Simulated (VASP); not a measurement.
# YIr2 (Fd-3m) in VASP: notebook, part 2 of 2

VASP 6.6.1.

## Step 3: Single point, r2SCAN

File POSCAR:

```
YIr2
1.0
    0.0000000000      3.7707450445      3.7707450445
    3.7707450445      0.0000000000      3.7707450445
    3.7707450445      3.7707450445      0.0000000000
Y Ir
2 4
Direct
    0.0000000000      0.0000000000      0.0000000000
    0.2500000000      0.2500000000      0.2500000000
    0.6250000000      0.6250000000      0.6250000000
    0.1250000000      0.6250000000      0.6250000000
    0.6250000000      0.6250000000      0.1250000000
    0.6250000000      0.1250000000      0.6250000000
```

File INCAR.step1:

```
SYSTEM = YIr2
PREC = Accurate ; ENCUT = 520
ISMEAR = -1 ; SIGMA = 0.1
LREAL = .FALSE. ; LASPH = .TRUE.
NELM = 80 ; NBANDS = 38
GGA = PE ; ALGO = Normal
EDIFF = 1E-4 ; LWAVE = .TRUE.
LCHARG = .FALSE.
```

File INCAR.step2:

```
SYSTEM = YIr2
PREC = Accurate ; ENCUT = 520
EDIFF = 1E-6 ; ISMEAR = -1
SIGMA = 0.1 ; LREAL = .FALSE.
LASPH = .TRUE. ; NELM = 80
ALGO = Normal ; ISIF = 2
LWAVE = .FALSE. ; LCHARG = .FALSE.
METAGGA = R2SCAN ; LMIXTAU = .TRUE.
NBANDS = 38 ; ISTART = 1
```

File KPOINTS:

```
regular mesh
0
G
  4 4 4
  0 0 0
```

Potentials or basis: VASP PAW PBE potentials, release 64 (Y_sv, Ir).

Run with:

```bash
$ cat potpaw_PBE.64/Y_sv/POTCAR potpaw_PBE.64/Ir/POTCAR > POTCAR
$ cp INCAR.step1 INCAR
$ mpirun -np 1 vasp_std > vasp.out
$ cp INCAR.step2 INCAR
$ mpirun -np 1 vasp_std > vasp.out
```

OUTCAR:

```text
SYSTEM = YIr2
   PREC = Accurate
   ENCUT = 520
   EDIFF = 1E-6
   ISMEAR = -1
   LREAL = .FALSE.
   LASPH = .TRUE.
   NELM = 80
   ISIF = 2
   METAGGA = R2SCAN
   ISTART = 1

 ion  position               nearest neighbor table
   1  0.000  0.000  0.000-   3 3.13   5 3.13   6 3.13   3 3.13   4 3.13   5 3.13   3 3.13   4 3.13
                             6 3.13   4 3.13   5 3.13   6 3.13   2 3.27   2 3.27   2 3.27   2 3.27
   2  0.250  0.250  0.250-   4 3.13   5 3.13   6 3.13   3 3.13   4 3.13   6 3.13   3 3.13   4 3.13
                             5 3.13   3 3.13   5 3.13   6 3.13   1 3.27   1 3.27   1 3.27   1 3.27
   3  0.625  0.625  0.625-   4 2.67   5 2.67   6 2.67   5 2.67   6 2.67   4 2.67   1 3.13   2 3.13
                             1 3.13   2 3.13   1 3.13   2 3.13
   4  0.125  0.625  0.625-   3 2.67   5 2.67   6 2.67   3 2.67   5 2.67   6 2.67   2 3.13   1 3.13
                             1 3.13   2 3.13   2 3.13   1 3.13
   5  0.625  0.625  0.125-   3 2.67   3 2.67   4 2.67   6 2.67   6 2.67   4 2.67   1 3.13   2 3.13
                             1 3.13   2 3.13   1 3.13   2 3.13
   6  0.625  0.125  0.625-   3 2.67   5 2.67   3 2.67   4 2.67   5 2.67   4 2.67   2 3.13   1 3.13
                             2 3.13   2 3.13   1 3.13   1 3.13

  LATTYP: Found a face centered cubic cell.
 ALAT       =     7.5414900890

[... 180 lines left out ...]
 k-point     1 :       0.0000    0.0000    0.0000
  band No.  band energies     occupation
      1     -36.7758      2.00000
      2     -36.6376      2.00000
      3     -16.3098      2.00000
      4     -16.3098      2.00000
      5     -16.3098      2.00000
      6     -15.9419      2.00000
[... 317 lines left out ...]
     37      11.3786      0.00000
     38      11.3786      0.00000

------------------------ aborting loop because EDIFF is reached ----------------------------------------

  FORCE on cell =-STRESS in cart. coord.  units (eV):
  Direction    XX          YY          ZZ          XY          YZ          ZX
  --------------------------------------------------------------------------------------
  -------------------------------------------------------------------------------------
  Total        0.5105216      0.5105216      0.5105216     -0.0000000      0.0000000      0.0000000
  in kB        7.6280448      7.6280448      7.6280448     -0.0000000      0.0000000      0.0000000
  external PRESSURE =       7.6280448 kB  Pullay stress =       0.0000000 kB

 VOLUME and BASIS-vectors are now :
 -----------------------------------------------------------------------------
  energy-cutoff  :      520.00
  volume of cell :      107.23
      direct lattice vectors                 reciprocal lattice vectors
     0.000000000  3.770745044  3.770745044    -0.132599790  0.132599790  0.132599790
     3.770745044  0.000000000  3.770745044     0.132599790 -0.132599790  0.132599790
     3.770745044  3.770745044  0.000000000     0.132599790  0.132599790 -0.132599790

 POSITION                                       TOTAL-FORCE (eV/Angst)
 -----------------------------------------------------------------------------------
      0.00000      0.00000      0.00000         0.000000      0.000000      0.000000
      1.88537      1.88537      1.88537        -0.000000     -0.000000     -0.000000
      4.71343      4.71343      4.71343        -0.000000     -0.000000      0.000000
      4.71343      2.82806      2.82806        -0.000000     -0.000000      0.000000
      2.82806      2.82806      4.71343        -0.000000     -0.000000      0.000000
      2.82806      4.71343      2.82806        -0.000000     -0.000000      0.000000
 -----------------------------------------------------------------------------------
    total drift:                                0.000000      0.000000      0.000000

  FREE ENERGIE OF THE ION-ELECTRON SYSTEM (eV)
  ---------------------------------------------------
  free  energy   TOTEN  =      -255.4810178236 eV

  energy  without entropy=     -255.3524800094  energy(sigma->0) =     -255.41674892
```

OSZICAR.step1:

```text
N       E                     dE             d eps       ncg     rms          rms(c)
DAV:   1     0.552819278266E+03    0.55282E+03   -0.26903E+04   608   0.154E+03
DAV:   2    -0.107608680296E+02   -0.56358E+03   -0.54122E+03   608   0.466E+02
DAV:   3    -0.524747701202E+02   -0.41714E+02   -0.38826E+02   900   0.110E+02
DAV:   4    -0.557826776630E+02   -0.33079E+01   -0.32740E+01   938   0.272E+01
DAV:   5    -0.558306185063E+02   -0.47941E-01   -0.47913E-01   808   0.287E+00    0.583E+01
DAV:   6    -0.538647513459E+02    0.19659E+01   -0.52889E+00   758   0.169E+01    0.268E+01
DAV:   7    -0.534553773641E+02    0.40937E+00   -0.26964E+00   900   0.758E+00    0.187E+01
DAV:   8    -0.531915118404E+02    0.26387E+00   -0.12763E+00   876   0.764E+00    0.443E+00
DAV:   9    -0.531886167253E+02    0.28951E-02   -0.76786E-02   776   0.193E+00    0.126E+00
DAV:  10    -0.531855184122E+02    0.30983E-02   -0.11238E-02   798   0.457E-01    0.212E-01
DAV:  11    -0.531856547638E+02   -0.13635E-03   -0.13074E-03   772   0.222E-01    0.338E-01
DAV:  12    -0.531856065607E+02    0.48203E-04   -0.66473E-05   406   0.626E-02
   1 F= -.53185607E+02 E0= -.53117041E+02  d E =-.137131E+00
```

Run time: 3 min. Hardware: 1 thread of Intel Xeon Platinum 8488C (Sapphire Rapids), shared host; peak memory 0.28 GiB.

What came out:

```
Free energy            : -255.4810 eV
Pressure               : 0.8 GPa
Band gap on the k mesh : none (metal or under the smearing width)
```

Caveat: the k mesh is coarse (spacing up to 0.36 Å⁻¹), so the values aren't converged; the PAW data sets were made with another functional, which shifts forces and pressure a little.

## Step 4: Single point, r2SCAN

POSCAR: that of step 3 with these lines changed.

```diff
@@ -2,5 +2,5 @@
 1.0
-    0.0000000000      3.7707450445      3.7707450445
-    3.7707450445      0.0000000000      3.7707450445
-    3.7707450445      3.7707450445      0.0000000000
+    0.0000000000      3.7707481948      3.7707481948
+    3.7707481948      0.0000000000      3.7707481948
+    3.7707481948      3.7707481948      0.0000000000
 Y Ir
```

File INCAR.step1:

```
SYSTEM = YIr2
  PREC = Accurate
  ENCUT = 520
  ISMEAR = -1
  SIGMA = 0.1
  LREAL = .False.
  LASPH = .True.
  NELM = 80
  NBANDS = 38
  GGA = PE
  ALGO = Normal
  EDIFF = 1E-4
  LWAVE = .True.
  LCHARG = .False.
```

File INCAR.step2:

```
SYSTEM = YIr2
  PREC = Accurate
  ENCUT = 520
  EDIFF = 1E-6
  ISMEAR = -1
  SIGMA = 0.1
  LREAL = .False.
  LASPH = .True.
  NELM = 80
  ALGO = Normal
  ISIF = 2
  LWAVE = .False.
  LCHARG = .True.
  METAGGA = R2SCAN
  LMIXTAU = .True.
  LELF = .True.
  LVHAR = .True.
  NBANDS = 38
  ISTART = 1
```

File KPOINTS:

```
regular mesh
0
Gamma
  4 4 4
  0 0 0
```

Run with:

```bash
$ cat potpaw_PBE.64/Y_sv/POTCAR potpaw_PBE.64/Ir/POTCAR > POTCAR
$ cp INCAR.step1 INCAR
$ mpirun -np 1 vasp_std > vasp.out
$ cp INCAR.step2 INCAR
$ mpirun -np 1 vasp_std > vasp.out
```

It took 2.9 min on 1 thread of Intel Xeon Platinum 8488C (Sapphire Rapids), shared host; peak memory 0.27 GiB.

It converged, with:

```yaml
Free_energy: -255.4810 eV
Pressure: 0.8 GPa
Band_gap_on_the_k_mesh: none (metal or under the smearing width)
```

Levels at points of the mesh, in eV from the Fermi level:
| k point | band 27 | band 28 | band 29 | band 30 | band 31 | band 32 |
| --- | --- | --- | --- | --- | --- | --- |
| (0.00, 0.00, 0.00) | -0.70 | -0.70 | -0.05 | -0.05 | -0.05 | 1.10 |
| (0.50, 0.00, 0.00) | -0.89 | -0.34 | -0.34 | 1.14 | 1.17 | 1.17 |
| (0.50, 0.50, 0.00) | -0.69 | -0.69 | -0.58 | -0.58 | 0.70 | 0.70 |

Caveat: the k mesh is coarse (spacing up to 0.36 Å⁻¹), so the values aren't converged; the PAW data sets were made with another functional, which shifts forces and pressure a little.
